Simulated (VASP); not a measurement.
# GdCd2 (P6/mmm) in VASP: further runs

The runs below take GdCd2 through single point, with PBEsol.

All numbers are computed with VASP 6.6.1; they aren't measurements. Logs are shortened: lines on timing, memory, paths and dates and some standing lists are left out, and cuts for length are marked.

## 1. The cell of the first run

Symmetry: P6/mmm, No. 191, hexagonal system. Conventional cell: a = 4.793 Å, b = 4.793 Å, c = 3.361 Å, α = 90.00°, β = 90.00°, γ = 120.00°. Within 4.3 Å of Gd (site symmetry 6/mmm) lie 12 Cd at 3.24 Å and 2 Gd at 3.36 Å. Within 3.6 Å of Cd (site symmetry -6m2) lie 5 Cd at 2.77 to 3.36 Å and 6 Gd at 3.24 Å.

## 2. Single point, PBEsol (22.29 Å³/atom)

Input file INCAR:

```
PREC     = Accurate       # precision mode
ENCUT    = 690            # plane-wave cutoff, eV
EDIFF    = 1E-6           # SCF threshold, eV
ISMEAR   = -1             # smearing method
SIGMA    = 0.03           # smearing width, eV
LREAL    = False          # projectors in reciprocal space
LASPH    = True           # aspherical terms in the spheres
NELM     = 300            # most SCF steps
ALGO     = All            # electronic algorithm
ISIF     = 2              # what is computed and relaxed
LWAVE    = False          # write WAVECAR
LCHARG   = True           # write CHGCAR
GGA      = PS             # functional
LVHAR    = True         
NBANDS   = 28             # bands
GGA_COMPAT= False        
LMAXMIX  = 6              # l up to which the mixer works
ISEARCH  = 1            
KPAR     = 4
```

Input file KPOINTS:

```
regular mesh
0
Gamma
  8 8 10
```

Input file POSCAR:

```
GdCd2
1.0
    4.7933068368      0.0000000000      0.0000000000
   -2.3966534184      4.1511254888      0.0000000000
    0.0000000000      0.0000000000      3.3606777671
Gd Cd
1 2
Direct
    0.0000000000      0.0000000000      0.0000000000
    0.6666666667      0.3333333333      0.5000000000
    0.3333333333      0.6666666667      0.5000000000
```

Potentials or basis: VASP PAW PBE potentials, release 64 (Gd, Cd).

Run with:

```sh
$ cat potpaw_PBE.64/Gd/POTCAR potpaw_PBE.64/Cd/POTCAR > POTCAR
$ mpirun -np 4 vasp_std > vasp.out
```

OUTCAR:

```text
PREC = Accurate
   ENCUT = 690
   EDIFF = 1E-6
   ISMEAR = -1
   LREAL = False
   LASPH = True
   NELM = 300
   ISIF = 2
   GGA = PS

 ion  position               nearest neighbor table
   1  0.000  0.000  0.000-   2 3.24   3 3.24   2 3.24   3 3.24   3 3.24   3 3.24   2 3.24   2 3.24
                             2 3.24   2 3.24   3 3.24   3 3.24
   2  0.667  0.333  0.500-   3 2.77   3 2.77   3 2.77   1 3.24   1 3.24   1 3.24   1 3.24   1 3.24
                             1 3.24
   3  0.333  0.667  0.500-   2 2.77   2 2.77   2 2.77   1 3.24   1 3.24   1 3.24   1 3.24   1 3.24
                             1 3.24

  LATTYP: Found a hexagonal cell.
 ALAT       =     4.7933068368
 C/A-ratio  =     0.7011188479

  Lattice vectors:

 A1 = (   4.7933068368,   0.0000000000,   0.0000000000)
 A2 = (  -2.3966534184,   4.1511254888,   0.0000000000)
 A3 = (   0.0000000000,   0.0000000000,   3.3606777671)

Analysis of symmetry for initial positions (statically):
=====================================================================
 Subroutine PRICEL returns:
 Original cell was already a primitive cell.

 Routine SETGRP: Setting up the symmetry group for a
 hexagonal supercell.

 Subroutine GETGRP returns: Found 24 space group operations
 (whereof 24 operations were pure point group operations)
 out of a pool of 24 trial point group operations.

The static configuration has the point symmetry D_6h.

Analysis of symmetry for dynamics (positions and initial velocities):
=====================================================================
 Subroutine PRICEL returns:
 Original cell was already a primitive cell.

 Routine SETGRP: Setting up the symmetry group for a
 hexagonal supercell.

 Subroutine GETGRP returns: Found 24 space group operations
 (whereof 24 operations were pure point group operations)
 out of a pool of 24 trial point group operations.

The dynamic configuration has the point symmetry D_6h.

 Subroutine INISYM returns: Found 24 space group operations
 (whereof 24 operations are pure point group operations),
 and found     1 'primitive' translations

----------------------------------------------------------------------------------------

                                     Primitive cell

  volume of cell :      66.8695

[... 80 lines left out ...]
 SYSTEM =  unknown system
   PREC   = accura    normal or accurate (medium, high low for compatibility)
   ISTART =      0    job   : 0-new  1-cont  2-samecut
   ICHARG =      2    charge: 1-file 2-atom 10-const
   ISPIN  =      1    spin polarized calculation?
   LNONCOLLINEAR =      F non collinear calculations
   LSORBIT =      F    spin-orbit coupling
   LASPH  =      T    aspherical Exc in radial PAW
   ENCUT  =  690.0 eV  50.71 Ry    7.12 a.u.  10.27 10.27  7.20*2*pi/ulx,y,z
   NELM   =    300;   NELMIN=  2; NELMDL= -5     # of ELM steps
   EDIFF  = 0.1E-05   stopping-criterion for ELM
   LREAL  =      F    real-space projection
   EDIFFG = 0.1E-04   stopping-criterion for IOM
   NSW    =      0    number of steps for IOM
   IBRION =     -1    ionic relax: 0-MD 1-quasi-New 2-CG
   NFREE  =      0    steps in history (QN), initial steepest desc. (CG)
   ISIF   =      2    stress and relaxation
   ISYM   =      2    0-nonsym 1-usesym 2-fastsym
   POTIM  = 0.5000    time-step for ionic-motion
   TEBEG  =    0.0;   TEEND  =   0.0 temperature during run
   PSTRESS=    0.0 pullay stress
   NELECT =      42.0000    total number of electrons
   NUPDOWN=      -1.0000    fix difference up-down
   EMIN   =  10.00;   EMAX   =-10.00  energy-range for DOS
   EFERMI =   0.00;   METHOD = LEGACY
   ISMEAR =    -1;   SIGMA  =   0.03  broadening in eV -4-tet -1-fermi 0-gaus
   EFERMI_NEDOS =   21; number of points for ismear=-14 and -15
   IALGO  =     58    algorithm
   IMIX   =      4    mixing-type and parameters
     AMIX     =   0.40;   BMIX     =  1.00
     AMIX_MAG =   1.60;   BMIX_MAG =  1.00
  volume/ion in A,a.u.               =      22.29       150.42
  Fermi-wavevector in a.u.,A,eV,Ry     =   1.402002  2.649399 26.743739  1.965609
  Thomas-Fermi vector in A             =   2.524807
   LORBIT       =      0    0 simple, 1 ext, 2 COOP (PROOUT), +10 PAW based schemes
   GGA     = PS    functional components
   LHFCALC =     F    Hartree Fock is set to
   AEXX    =    0.0000 exact exchange contribution
   IVDW    =     0    specifies the selected vdW correction
   LEPSILON=     F    determine dielectric tensor
   LRPA    =     F    only Hartree local field effects (RPA)
 non-spin polarized calculation
  energy-cutoff  :      690.00
  volume of cell :       66.87
 maximum number of plane-waves:      2768
 NGX is ok and might be reduce to    42
   NGX = 21   NGY = 21   NGZ = 15

 number of electron      41.9999993 magnetization

 Free energy of the ion-electron system (eV)
  ---------------------------------------------------
  ext. energy  EPLUGINS =         0.00000000
  ---------------------------------------------------
  free energy    TOTEN  =        -8.06288056 eV

  energy without entropy =       -7.89996567  energy(sigma->0) =       -7.98142311

 E-fermi :   3.2161     XC(G=0): -11.3785

 val. band max:        3.2158477811   @ k =   0.2500   0.1250   0.2000
 cond. band min:       3.2162921994   @ k =   0.3750   0.0000   0.2000
 fundamental gap:      0.0004444183
 Fermi energy:         3.2161095989

 k-point     1 :       0.0000    0.0000    0.0000
  band No.  band energies     occupation
      1     -38.9507      2.00000
      2     -17.0462      2.00000
      3     -17.0462      2.00000
      4     -16.6384      2.00000
      5      -6.1886      2.00000
      6      -5.7517      2.00000
[... 733 lines left out ...]
     27       6.2525      0.00000
     28       6.8315      0.00000

 [... further k-points ...]
[... 5 lines left out ...]
  --------------------------------------------------------------------------------------
  -------------------------------------------------------------------------------------
  Total        2.3366634      2.3366634     -0.2756518      0.0000000     -0.0000000      0.0000000
  in kB       55.9859138     55.9859138     -6.6045531      0.0000000     -0.0000000      0.0000000
  external PRESSURE =      35.1224248 kB  Pullay stress =       0.0000000 kB

 VOLUME and BASIS-vectors are now :
 -----------------------------------------------------------------------------
  energy-cutoff  :      690.00
  volume of cell :       66.87
      direct lattice vectors                 reciprocal lattice vectors
     4.793306837  0.000000000  0.000000000     0.208624241  0.120449262  0.000000000
    -2.396653418  4.151125489  0.000000000     0.000000000  0.240898523  0.000000000
     0.000000000  0.000000000  3.360677767     0.000000000  0.000000000  0.297559025

 POSITION                                       TOTAL-FORCE (eV/Angst)
 -----------------------------------------------------------------------------------
      0.00000      0.00000      0.00000         0.000000      0.000000     -0.000000
      2.39665      1.38371      1.68034         0.000000      0.000000      0.000000
     -0.00000      2.76742      1.68034        -0.000000      0.000000     -0.000000
 -----------------------------------------------------------------------------------
    total drift:                               -0.000000      0.000000     -0.000000

  FREE ENERGIE OF THE ION-ELECTRON SYSTEM (eV)
  ---------------------------------------------------
  free  energy   TOTEN  =        -8.0628805591 eV

  energy  without entropy=       -7.8999730971  energy(sigma->0) =       -7.98142683
```

Wall time 3.9 min (4 MPI ranks of Intel Xeon Platinum 8259CL at 2.50GHz (Skylake/Cascade Lake), shared host); peak memory 0.49 GiB.

Results:

| Property | Result |
| --- | --- |
| Free energy | -8.0629 eV |
| Pressure | 3.5 GPa |
| Band gap on the k mesh | zero (bands 21 and 22 overlap by 0.06 eV) |

Caveat: the stress differs along the axes, from -1 to 6 GPa; the PAW data sets were made with another functional, which shifts forces and pressure a little; spin-orbit coupling is left out, which moves the levels of the heavy elements; semilocal functionals describe open f shells poorly, which spoils levels, moments and volumes. Spin polarisation is off, so any magnetic state and its effect on volume and gap are missing.

## 3. Single point, PBEsol (27.24 Å³/atom)

This run uses another cell than the first one, of 27.24 Å³/atom.

Input file INCAR:

```
  PREC = Accurate
  ENCUT = 690
  EDIFF = 1E-6
  ISMEAR = -1
  SIGMA = 0.03
  LREAL = False
  LASPH = True
  NELM = 300
  ALGO = All
  ISIF = 2
  LWAVE = False
  LCHARG = True
  GGA = PS
  LVHAR = True
  NBANDS = 28
  GGA_COMPAT = False
  LMAXMIX = 6
  ISEARCH = 1
  KPAR = 4
```

Input file KPOINTS:

```
Automatic mesh
0
Gamma
  8 8 10
```

Input file POSCAR:

```
GdCd2
1.0
    5.1248987444      0.0000000000      0.0000000000
   -2.5624493722      4.4382925045      0.0000000000
    0.0000000000      0.0000000000      3.5931631034
Gd Cd
1 2
Direct
    0.0000000000      0.0000000000      0.0000000000
    0.6666666667      0.3333333333      0.5000000000
    0.3333333333      0.6666666667      0.5000000000
```

Potentials or basis: VASP PAW PBE potentials, release 64 (Gd, Cd).

Run with:

```sh
$ cat potpaw_PBE.64/Gd/POTCAR potpaw_PBE.64/Cd/POTCAR > POTCAR
$ mpirun -np 4 vasp_std > vasp.out
```

OUTCAR:

```text
PREC = Accurate
   ENCUT = 690
   EDIFF = 1E-6
   ISMEAR = -1
   LREAL = False
   LASPH = True
   NELM = 300
   ISIF = 2
   GGA = PS

 ion  position               nearest neighbor table
   1  0.000  0.000  0.000-   2 3.46   3 3.46   2 3.46   3 3.46   2 3.46   2 3.46   3 3.46   3 3.46
                             2 3.46   2 3.46   3 3.46   3 3.46
   2  0.667  0.333  0.500-   3 2.96   3 2.96   3 2.96   1 3.46   1 3.46   1 3.46   1 3.46   1 3.46
                             1 3.46
   3  0.333  0.667  0.500-   2 2.96   2 2.96   2 2.96   1 3.46   1 3.46   1 3.46   1 3.46   1 3.46
                             1 3.46

  LATTYP: Found a hexagonal cell.
 ALAT       =     5.1248987444
 C/A-ratio  =     0.7011188479

  Lattice vectors:

 A1 = (   5.1248987444,   0.0000000000,   0.0000000000)
 A2 = (  -2.5624493722,   4.4382925045,   0.0000000000)
 A3 = (   0.0000000000,   0.0000000000,   3.5931631034)

Analysis of symmetry for initial positions (statically):
=====================================================================
 Subroutine PRICEL returns:
 Original cell was already a primitive cell.
[... 165 lines left out ...]
  ---------------------------------------------------
  ext. energy  EPLUGINS =         0.00000000
  ---------------------------------------------------
  free energy    TOTEN  =        -7.88396419 eV

  energy without entropy =       -7.68919912  energy(sigma->0) =       -7.78658166

 E-fermi :   2.1141     XC(G=0): -10.3490

 val. band max:        2.1139660871   @ k =   0.3750   0.0000   0.0000
 cond. band min:       2.1158953086   @ k =   0.5000  -0.0000   0.0000
 fundamental gap:      0.0019292215
 Fermi energy:         2.1141151779

 k-point     1 :       0.0000    0.0000    0.0000
  band No.  band energies     occupation
      1     -40.2569      2.00000
      2     -18.3158      2.00000
      3     -18.3158      2.00000
      4     -18.0949      2.00000
      5      -6.7577      2.00000
      6      -6.4627      2.00000
[... 733 lines left out ...]
     27       4.8622      0.00000
     28       5.3005      0.00000

 [... further k-points ...]
[... 5 lines left out ...]
  --------------------------------------------------------------------------------------
  -------------------------------------------------------------------------------------
  Total       -2.9304668     -2.9304668     -2.7373857      0.0000000     -0.0000000      0.0000000
  in kB      -57.4472510    -57.4472510    -53.6621957      0.0000000     -0.0000000      0.0000000
  external PRESSURE =     -56.1855659 kB  Pullay stress =       0.0000000 kB

 VOLUME and BASIS-vectors are now :
 -----------------------------------------------------------------------------
  energy-cutoff  :      690.00
  volume of cell :       81.73
      direct lattice vectors                 reciprocal lattice vectors
     5.124898744  0.000000000  0.000000000     0.195125806  0.112655937  0.000000000
    -2.562449372  4.438292504  0.000000000     0.000000000  0.225311874  0.000000000
     0.000000000  0.000000000  3.593163103     0.000000000  0.000000000  0.278306320

 POSITION                                       TOTAL-FORCE (eV/Angst)
 -----------------------------------------------------------------------------------
      0.00000      0.00000      0.00000        -0.000000      0.000000      0.000000
      2.56245      1.47943      1.79658         0.000000      0.000000     -0.000000
     -0.00000      2.95886      1.79658        -0.000000      0.000000      0.000000
 -----------------------------------------------------------------------------------
    total drift:                               -0.000000      0.000000     -0.000000

  FREE ENERGIE OF THE ION-ELECTRON SYSTEM (eV)
  ---------------------------------------------------
  free  energy   TOTEN  =        -7.8839641900 eV

  energy  without entropy=       -7.6892050402  energy(sigma->0) =       -7.78658462
```

stdout:

```text
POSCAR found type information on POSCAR GdCd
 POSCAR found :  2 types and       3 ions
 scaLAPACK will be used
 -----------------------------------------------------------------------------
|                                                                             |
[... 101 lines left out ...]
 gam= 0.661 g(H,U,f)=  0.294E-04 0.245E-04 0.238E-05 ort(H,U,f) = 0.277E-04-0.254E-04-0.105E-05
 gam= 0.661 trial= 0.167  step=  0.3253 mean=  0.1669
 gam= 1.956 g(H,U,f)=  0.193E-04 0.508E-04 0.399E-04 ort(H,U,f) = 0.177E-04-0.133E-04-0.635E-05
 gam= 1.956 trial= 0.183  step=  0.0987 mean=  0.1828
 gam= 0.389 g(H,U,f)=  0.213E-04 0.129E-04 0.857E-05 ort(H,U,f) = 0.240E-04-0.112E-04-0.128E-04
 gam= 0.389 trial= 0.174  step=  0.1
```

It took 2.6 min on 4 MPI ranks of Intel Xeon Platinum 8559C (Emerald Rapids), shared host; peak memory 0.58 GiB.

What came out:

```
Free energy            : -7.8840 eV
Pressure               : -5.6 GPa
Band gap on the k mesh : zero (bands 21 and 22 overlap by 0.04 eV)
```

Stress tensor (GPa, compression positive):
```
-5.74  0.00  0.00
 0.00 -5.74  0.00
 0.00  0.00 -5.37
```

Caveat: the cell stands under tension; the PAW data sets were made with another functional, which shifts forces and pressure a little; spin-orbit coupling is left out, which moves the levels of the heavy elements; semilocal functionals describe open f shells poorly, which spoils levels, moments and volumes. Spin polarisation is off, so any magnetic state and its effect on volume and gap are missing.

## 4. Single point, PBEsol (17.83 Å³/atom)

This run uses another cell than the first one, of 17.83 Å³/atom.

Input file INCAR:

```
SYSTEM = GdCd2
PREC     = Accurate       ! precision mode
ENCUT    = 690            ! plane-wave cutoff, eV
EDIFF    = 1E-6           ! SCF threshold, eV
ISMEAR   = -1             ! smearing method
SIGMA    = 0.03           ! smearing width, eV
LREAL    = .False.        ! projectors in reciprocal space
LASPH    = .True.         ! aspherical terms in the spheres
NELM     = 300            ! most SCF steps
ALGO     = All            ! electronic algorithm
ISIF     = 2              ! what is computed and relaxed
LWAVE    = .False.        ! write WAVECAR
LCHARG   = .False.        ! write CHGCAR
GGA      = PS             ! functional
NBANDS   = 28             ! bands
GGA_COMPAT= .False.      
LMAXMIX  = 6              ! l up to which the mixer works
ISEARCH  = 1            
KPAR     = 4
```

Input file KPOINTS:

```
Automatic mesh
0
Gamma
  8 8 10
  0 0 0
```

Input file POSCAR:

```
GdCd2
1.0
    4.4497118980      0.0000000000      0.0000000000
   -2.2248559490      3.8535635432      0.0000000000
    0.0000000000      0.0000000000      3.1197768794
Gd Cd
1 2
Direct
    0.0000000000      0.0000000000      0.0000000000
    0.6666666667      0.3333333333      0.5000000000
    0.3333333333      0.6666666667      0.5000000000
```

Run with:

```sh
$ cat potpaw_PBE.64/Gd/POTCAR potpaw_PBE.64/Cd/POTCAR > POTCAR
$ mpirun -np 4 vasp_std > vasp.out
```

Wall time 1.7 min (4 MPI ranks of Intel Xeon 6975P-C (Granite Rapids), shared host); peak memory 0.43 GiB.

It converged, with:

| Quantity | Value |
| --- | --- |
| Free energy | -6.8444 eV |
| Pressure | 30.7 GPa |
| Band gap on the k mesh | zero (bands 21 and 22 overlap by 0.07 eV) |

Stress tensor (GPa, compression positive):
```
39.16  0.00  0.00
 0.00 39.16  0.00
 0.00  0.00 13.93
```

Levels at points of the mesh, in eV from the Fermi level:
```csv
k point,band 17,band 18,band 19,band 20,band 21,band 22,band 23,band 24,band 25,band 26
"(0.00, 0.00, 0.00)",-1.30,-0.30,-0.12,-0.12,0.02,0.06,0.06,0.13,0.17,3.15
"(0.50, 0.00, 0.00)",-0.59,-0.15,-0.12,-0.09,-0.02,0.00,0.05,0.22,0.75,2.65
"(0.00, 0.00, 0.50)",-0.33,-0.33,-0.18,0.02,0.03,0.17,0.17,1.18,1.18,3.32
"(0.50, 0.00, 0.50)",-1.54,-1.09,-0.77,-0.08,-0.07,-0.02,0.06,0.17,0.33,0.48
```

Caveat: the stress differs along the axes, from 14 to 39 GPa; the PAW data sets were made with another functional, which shifts forces and pressure a little; spin-orbit coupling is left out, which moves the levels of the heavy elements; semilocal functionals describe open f shells poorly, which spoils levels, moments and volumes. Spin polarisation is off, so any magnetic state and its effect on volume and gap are missing.

## 5. Overview

| cell | gap on the mesh (eV) | pressure (GPa) |
| --- | --- | --- |
| a = 4.793, b = 4.793, c = 3.361 Å, angles 90.0, 90.0, 120.0°, 3 atoms | none | 3.5 |
| a = 5.125, b = 5.125, c = 3.593 Å, angles 90.0, 90.0, 120.0°, 3 atoms | none | -5.6 |
| a = 4.450, b = 4.450, c = 3.120 Å, angles 90.0, 90.0, 120.0°, 3 atoms | none | 30.7 |

Alike in all rows: task single point; level PBEsol; potentials or basis VASP PAW PBE potentials, release 64 (Gd, Cd); no spin polarisation; k mesh 8 × 8 × 10; cutoff (eV) 690; smearing fermi-dirac 0.03 eV.

Caveats: the PAW data sets were made with another functional, which shifts forces and pressure a little; spin-orbit coupling is left out, which moves the levels of the heavy elements; semilocal functionals describe open f shells poorly, which spoils levels, moments and volumes; the stress differs along the axes, from -1 to 6 GPa (at least some runs); the cell stands under tension (at least some runs); the stress differs along the axes, from 14 to 39 GPa (at least some runs).

Absolute energies hang on the potentials; compare differences alone.
